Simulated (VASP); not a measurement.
# LiAg3 (I4/mmm) in VASP: single point with r2SCAN

Aim: the single point of LiAg3 with r2SCAN.

All numbers are computed with VASP 6.6.1; they aren't measurements. Logs are shortened: lines on timing, memory, paths and dates and some standing lists are left out, and cuts for length are marked.

## Step 1: The cell of the first run

The structure is tetragonal, space group I4/mmm (No. 139). The conventional cell has a = 4.044 Å, b = 4.044 Å, c = 8.101 Å, α = 90.00°, β = 90.00°, γ = 90.00°. Li (site symmetry 4/mmm) has 12 Ag at 2.86 Å within 3.8 Å. Ag (site symmetry -4m2) has 8 Ag at 2.86 Å and 4 Li at 2.86 Å within 3.8 Å. Within 3.8 Å of Ag (site symmetry 4/mmm) lie 4 Li at 2.86 Å and 8 Ag at 2.86 Å.

## Step 2: Single point, r2SCAN

The input, POSCAR:

```
LiAg3
1.0
   -2.0219178200      2.0219178200      4.0503066300
    2.0219178200     -2.0219178200      4.0503066300
    2.0219178200      2.0219178200     -4.0503066300
Li Ag
1 3
Direct
    0.0000000000      0.0000000000      0.0000000000
    0.7500000000      0.2500000000      0.5000000000
    0.2500000000      0.7500000000      0.5000000000
    0.5000000000      0.5000000000      0.0000000000
```

The input, INCAR.step1:

```
SYSTEM = LiAg3
ALGO = Normal ; EDIFF = 1E-4
ENCUT = 520 ; GGA = PE
ISMEAR = 0 ; LASPH = .True.
LCHARG = .False. ; LREAL = .False.
LWAVE = .True. ; NBANDS = 26
NELM = 100 ; PREC = Accurate
SIGMA = 0.1
```

The input, INCAR.step2:

```
SYSTEM = LiAg3
ALGO = Normal ; EDIFF = 1E-6
ENCUT = 520 ; ISIF = 2
ISMEAR = 0 ; ISTART = 1
LASPH = .True. ; LCHARG = .False.
LMIXTAU = .True. ; LREAL = .False.
LWAVE = .False. ; METAGGA = R2SCAN
NBANDS = 26 ; NELM = 100
PREC = Accurate ; SIGMA = 0.1
```

The input, KPOINTS:

```
k-points
0
Gamma
  6 6 6
  0 0 0
```

Potentials or basis: VASP PAW PBE potentials, release 64 (Li_sv, Ag).

Launch:

```sh
$ cat potpaw_PBE.64/Li_sv/POTCAR potpaw_PBE.64/Ag/POTCAR > POTCAR
$ cp INCAR.step1 INCAR
$ mpirun -np 1 vasp_std > vasp.out
$ cp INCAR.step2 INCAR
$ mpirun -np 1 vasp_std > vasp.out
```

OUTCAR:

```text
SYSTEM = LiAg3
   EDIFF = 1E-6
   ENCUT = 520
   ISIF = 2
   ISMEAR = 0
   ISTART = 1
   LASPH = .True.
   LREAL = .False.
   METAGGA = R2SCAN
   NELM = 100
   PREC = Accurate

 ion  position               nearest neighbor table
   1  0.000  0.000  0.000-   4 2.86   4 2.86   4 2.86   4 2.86   2 2.86   2 2.86   3 2.86   3 2.86
                             3 2.86   2 2.86   3 2.86   2 2.86
   2  0.750  0.250  0.500-   3 2.86   3 2.86   3 2.86   3 2.86   4 2.86   4 2.86   1 2.86   1 2.86
                             4 2.86   1 2.86   4 2.86   1 2.86
   3  0.250  0.750  0.500-   2 2.86   2 2.86   2 2.86   2 2.86   1 2.86   1 2.86   4 2.86   4 2.86
                             4 2.86   1 2.86   4 2.86   1 2.86
   4  0.500  0.500  0.000-   1 2.86   1 2.86   1 2.86   1 2.86   3 2.86   3 2.86   2 2.86   2 2.86
                             3 2.86   2 2.86   3 2.86   2 2.86

  LATTYP: Found a body centered tetragonal cell.
 ALAT       =     4.0438356400
 C/A-ratio  =     2.0032004219

  Lattice vectors:

 A1 = (  -2.0219178200,   2.0219178200,   4.0503066300)
 A2 = (   2.0219178200,  -2.0219178200,   4.0503066300)
 A3 = (   2.0219178200,   2.0219178200,  -4.0503066300)

Analysis of symmetry for initial positions (statically):
=====================================================================
 Subroutine PRICEL returns:
 Original cell was already a primitive cell.

 Routine SETGRP: Setting up the symmetry group for a
 body centered tetragonal supercell.

 Subroutine GETGRP returns: Found 16 space group operations
 (whereof 16 operations were pure point group operations)
 out of a pool of 16 trial point group operations.

The static configuration has the point symmetry D_4h.

Analysis of symmetry for dynamics (positions and initial velocities):
=====================================================================
 Subroutine PRICEL returns:
 Original cell was already a primitive cell.

 Routine SETGRP: Setting up the symmetry group for a
 body centered tetragonal supercell.

 Subroutine GETGRP returns: Found 16 space group operations
 (whereof 16 operations were pure point group operations)
 out of a pool of 16 trial point group operations.

The dynamic configuration has the point symmetry D_4h.

 Subroutine INISYM returns: Found 16 space group operations
 (whereof 16 operations are pure point group operations),
 and found     1 'primitive' translations

----------------------------------------------------------------------------------------

                                     Primitive cell

  volume of cell :      66.2331

  direct lattice vectors                    reciprocal lattice vectors
    -2.021917820  2.021917820  4.050306630     0.000000000  0.247289971  0.123447444
     2.021917820 -2.021917820  4.050306630     0.247289971  0.000000000  0.123447444
     2.021917820  2.021917820 -4.050306630     0.247289971  0.247289971  0.000000000

  length of vectors
     4.957951910  4.957951910  4.957951910     0.276390306  0.276390306  0.349720831

  position of ions in fractional coordinates (direct lattice)
     0.000000000  0.000000000  0.000000000
     0.750000000  0.250000000  0.500000000
     0.250000000  0.750000000  0.500000000
     0.500000000  0.500000000  0.000000000

  ion indices of the primitive-cell ions
   primitive index   ion index
                 1           1
                 2           2
                 3           3
                 4           4

----------------------------------------------------------------------------------------

 KPOINTS: k-points

Automatic generation of k-mesh.
 Grid dimensions read from file:
 generate k-points for:    6    6    6

 Generating k-lattice:

  Cartesian coordinates                     Fractional coordinates (reciprocal lattice)
     0.000000000  0.041214995  0.020574574     0.166666667  0.000000000 -0.000000000
     0.041214995  0.000000000  0.020574574     0.000000000  0.166666667 -0.000000000
     0.041214995  0.041214995  0.000000000     0.000000000  0.000000000  0.166666667

  Length of vectors
     0.046065051  0.046065051  0.058286805

  Shift w.r.t. Gamma in fractional coordinates (k-lattice)
     0.000000000  0.000000000  0.000000000

 Subroutine IBZKPT returns following result:
 ===========================================

 Found     30 irreducible k-points:

 Following reciprocal coordinates:
            Coordinates               Weight
  0.000000  0.000000  0.000000      1.000000
  0.166667 -0.000000  0.000000      8.000000
  0.333333  0.000000  0.000000      8.000000
  0.500000 -0.000000  0.000000      4.000000
  0.166667  0.166667  0.000000      8.000000
  0.333333  0.166667  0.000000     16.000000
[... 16 lines left out ...]
 -0.333333 -0.333333  0.166667      8.000000
 -0.166667 -0.333333  0.166667      8.000000
 [... further k-points ...]
   k-points           NKPTS =     30   k-points in BZ     NKDIM =     30   number of bands    NBANDS=     26
   number of dos      NEDOS =    301   number of ions     NIONS =      4
   total plane-waves  NPLWV =  64000
   dimension x,y,z NGX =    40 NGY =   40 NGZ =   40
   dimension x,y,z NGXF=    80 NGYF=   80 NGZF=   80
   ions per type =               1   3
   NGX,Y,Z   is equivalent  to a cutoff of  13.41, 13.41, 13.41 a.u.
   NGXF,Y,Z  is equivalent  to a cutoff of  26.82, 26.82, 26.82 a.u.
 SYSTEM =  LiAg3
   PREC   = accura    normal or accurate (medium, high low for compatibility)
   ISTART =      1    job   : 0-new  1-cont  2-samecut
   ICHARG =      0    charge: 1-file 2-atom 10-const
   ISPIN  =      1    spin polarized calculation?
   LNONCOLLINEAR =      F non collinear calculations
   LSORBIT =      F    spin-orbit coupling
   LASPH  =      T    aspherical Exc in radial PAW
   ENCUT  =  520.0 eV  38.22 Ry    6.18 a.u.   9.22  9.22  9.22*2*pi/ulx,y,z
   NELM   =    100;   NELMIN=  2; NELMDL=  0     # of ELM steps
   EDIFF  = 0.1E-05   stopping-criterion for ELM
   LREAL  =      F    real-space projection
[... 7 lines left out ...]
   TEBEG  =    0.0;   TEEND  =   0.0 temperature during run
   PSTRESS=    0.0 pullay stress
   NELECT =      36.0000    total number of electrons
   NUPDOWN=      -1.0000    fix difference up-down
   EMIN   =  10.00;   EMAX   =-10.00  energy-range for DOS
   EFERMI =   0.00;   METHOD = LEGACY
   ISMEAR =     0;   SIGMA  =   0.10  broadening in eV -4-tet -1-fermi 0-gaus
   EFERMI_NEDOS =   21; number of points for ismear=-14 and -15
   IALGO  =     38    algorithm
   IMIX   =      4    mixing-type and parameters
     AMIX     =   0.40;   BMIX     =  1.00
     AMIX_MAG =   1.60;   BMIX_MAG =  1.00
  volume/ion in A,a.u.               =      16.56       111.74
  Fermi-wavevector in a.u.,A,eV,Ry     =   1.336034  2.524737 24.286204  1.784986
  Thomas-Fermi vector in A             =   2.464692
   LORBIT       =      0    0 simple, 1 ext, 2 COOP (PROOUT), +10 PAW based schemes
   METAGGA = R2SCAN    functional components
   LHFCALC =     F    Hartree Fock is set to
   AEXX    =    0.0000 exact exchange contribution
   IVDW    =     0    specifies the selected vdW correction
   LEPSILON=     F    determine dielectric tensor
   LRPA    =     F    only Hartree local field effects (RPA)
 non-spin polarized calculation
 Gauss-broadening in eV      SIGMA  =   0.10
  energy-cutoff  :      520.00
  volume of cell :       66.23
 maximum number of plane-waves:      1803
 NGX is ok and might be reduce to    40
   NGX = 19   NGY = 19   NGZ = 19

 number of electron      35.9999997 magnetization

 Free energy of the ion-electron system (eV)
  ---------------------------------------------------
  ext. energy  EPLUGINS =         0.00000000
  ---------------------------------------------------
  free energy    TOTEN  =       -66.98180391 eV

  energy without entropy =      -66.97728039  energy(sigma->0) =      -66.97954215

 E-fermi :   6.8242     XC(G=0): -11.9270

 val. band max:        6.8200878756   @ k =   0.3333   0.3333  -0.0000
 cond. band min:       6.8915402405   @ k =   0.5000   0.5000   0.1667
 fundamental gap:      0.0714523649
 Fermi energy:         6.8241871304

 k-point     1 :       0.0000    0.0000    0.0000
  band No.  band energies     occupation
      1     -40.9850      2.00000
      2      -0.4782      2.00000
      3       0.5911      2.00000
      4       0.6048      2.00000
      5       0.7399      2.00000
      6       1.3990      2.00000
[... 18 lines left out ...]
     25      14.8083      0.00000
     26      15.3182      0.00000

 k-point     2 :       0.1667   -0.0000    0.0000
  band No.  band energies     occupation
      1     -40.9849      2.00000
      2      -0.1535      2.00000
      3       0.6923      2.00000
      4       0.7179      2.00000
      5       0.9113      2.00000
      6       1.2172      2.00000
[... 18 lines left out ...]
     25      15.8613      0.00000
     26      16.8321      0.00000

 k-point     3 :       0.3333    0.0000    0.0000
  band No.  band energies     occupation
      1     -40.9848      2.00000
      2       0.5967      2.00000
      3       0.8855      2.00000
      4       1.0467      2.00000
      5       1.0762      2.00000
      6       1.2084      2.00000
[... 18 lines left out ...]
     25      16.2678      0.00000
     26      16.7033      0.00000

 k-point     4 :       0.5000   -0.0000    0.0000
  band No.  band energies     occupation
      1     -40.9847      2.00000
      2       0.9388      2.00000
      3       0.9690      2.00000
      4       0.9903      2.00000
      5       1.3756      2.00000
      6       1.4139      2.00000
[... 18 lines left out ...]
     25      18.3831      0.00000
     26      18.4631      0.00000

 k-point     5 :       0.1667    0.1667    0.0000
  band No.  band energies     occupation
      1     -40.9848      2.00000
      2       0.1855      2.00000
      3       0.7583      2.00000
      4       0.8808      2.00000
      5       0.9868      2.00000
      6       1.1474      2.00000
[... 18 lines left out ...]
     25      16.2091      0.00000
     26      17.7887      0.00000

 k-point     6 :       0.3333    0.1667    0.0000
  band No.  band energies     occupation
      1     -40.9847      2.00000
      2       0.6711      2.00000
      3       0.7920      2.00000
      4       1.0760      2.00000
      5       1.1392      2.00000
      6       1.2654      2.00000
[... 427 lines left out ...]
 k-point    21 :      -0.3333    0.5000    0.1667
  band No.  band energies     occupation
      1     -40.9847      2.00000
      2       0.5999      2.00000
      3       0.8479      2.00000
      4       1.0690      2.00000
      5       1.1638      2.00000
      6       1.1841      2.00000
[... 18 lines left out ...]
     25      17.1547      0.00000
     26      17.5653      0.00000

 k-point    22 :      -0.1667    0.5000    0.1667
  band No.  band energies     occupation
      1     -40.9847      2.00000
      2       0.7237      2.00000
      3       0.8619      2.00000
      4       0.8681      2.00000
      5       1.1448      2.00000
      6       1.2412      2.00000
[... 18 lines left out ...]
     25      17.9169      0.00000
     26      18.3989      0.00000

 k-point    23 :      -0.3333   -0.3333    0.1667
  band No.  band energies     occupation
      1     -40.9848      2.00000
      2       0.4275      2.00000
      3       0.5951      2.00000
      4       0.9390      2.00000
      5       0.9653      2.00000
      6       1.1607      2.00000
[... 18 lines left out ...]
     25      16.7718      0.00000
     26      18.6626      0.00000

 k-point    24 :      -0.1667   -0.3333    0.1667
  band No.  band energies     occupation
      1     -40.9849      2.00000
      2       0.1752      2.00000
      3       0.6613      2.00000
      4       0.7927      2.00000
      5       0.9053      2.00000
      6       0.9663      2.00000
[... 18 lines left out ...]
     25      16.9675      0.00000
     26      17.7326      0.00000

 [... further k-points ...]
[... 5 lines left out ...]
  --------------------------------------------------------------------------------------
  -------------------------------------------------------------------------------------
  Total       -0.0069454     -0.0069454      0.1406384      0.0000000      0.0000000      0.0000000
  in kB       -0.1680080     -0.1680080      3.4020404      0.0000000      0.0000000      0.0000000
  external PRESSURE =       1.0220082 kB  Pullay stress =       0.0000000 kB

 VOLUME and BASIS-vectors are now :
 -----------------------------------------------------------------------------
  energy-cutoff  :      520.00
  volume of cell :       66.23
      direct lattice vectors                 reciprocal lattice vectors
    -2.021917820  2.021917820  4.050306630     0.000000000  0.247289971  0.123447444
     2.021917820 -2.021917820  4.050306630     0.247289971  0.000000000  0.123447444
     2.021917820  2.021917820 -4.050306630     0.247289971  0.247289971  0.000000000

 POSITION                                       TOTAL-FORCE (eV/Angst)
 -----------------------------------------------------------------------------------
      0.00000      0.00000      0.00000        -0.000000     -0.000000     -0.000000
      0.00000      2.02192      2.02515         0.000000     -0.000000      0.000000
      2.02192      0.00000      2.02515         0.000000      0.000000     -0.000000
      0.00000      0.00000      4.05031        -0.000000     -0.000000     -0.000000
 -----------------------------------------------------------------------------------
    total drift:                               -0.000000     -0.000000      0.000000

  FREE ENERGIE OF THE ION-ELECTRON SYSTEM (eV)
  ---------------------------------------------------
  free  energy   TOTEN  =       -66.9818039061 eV

  energy  without entropy=      -66.9772803879  energy(sigma->0) =      -66.97954215
```

It took 3.8 min on 1 thread of Intel Xeon Platinum 8375C at 2.90GHz (Ice Lake), shared host; peak memory 0.27 GiB.

Results:

| Property | Result |
| --- | --- |
| Free energy | -66.9818 eV |
| Band gap on the k mesh | zero (bands 18 and 19 overlap by 4.18 eV) |

Levels at points of the mesh, in eV from the Fermi level:
| k point | band 16 | band 17 | band 18 | band 19 | band 20 | band 21 |
| --- | --- | --- | --- | --- | --- | --- |
| (0.00, 0.00, 0.00) | -3.61 | -2.98 | 1.78 | 5.58 | 5.58 | 6.01 |
| (0.50, 0.00, 0.00) | -3.41 | -3.12 | -2.57 | 2.32 | 2.66 | 6.37 |
| (0.50, 0.50, 0.00) | -3.35 | -1.19 | -0.47 | -0.28 | -0.26 | 3.08 |
| (0.50, 0.50, 0.50) | -3.36 | -3.25 | -2.98 | 1.81 | 1.81 | 6.29 |

Caveat: the cutoff is under 1.25 times the usual one of these potentials, so pressure, stress and relaxed cells hold a basis-set (Pulay) error; the PAW data sets were made with another functional, which shifts forces and pressure a little.

The gap in the log of VASP goes by the Fermi energy; the results here count the filled bands.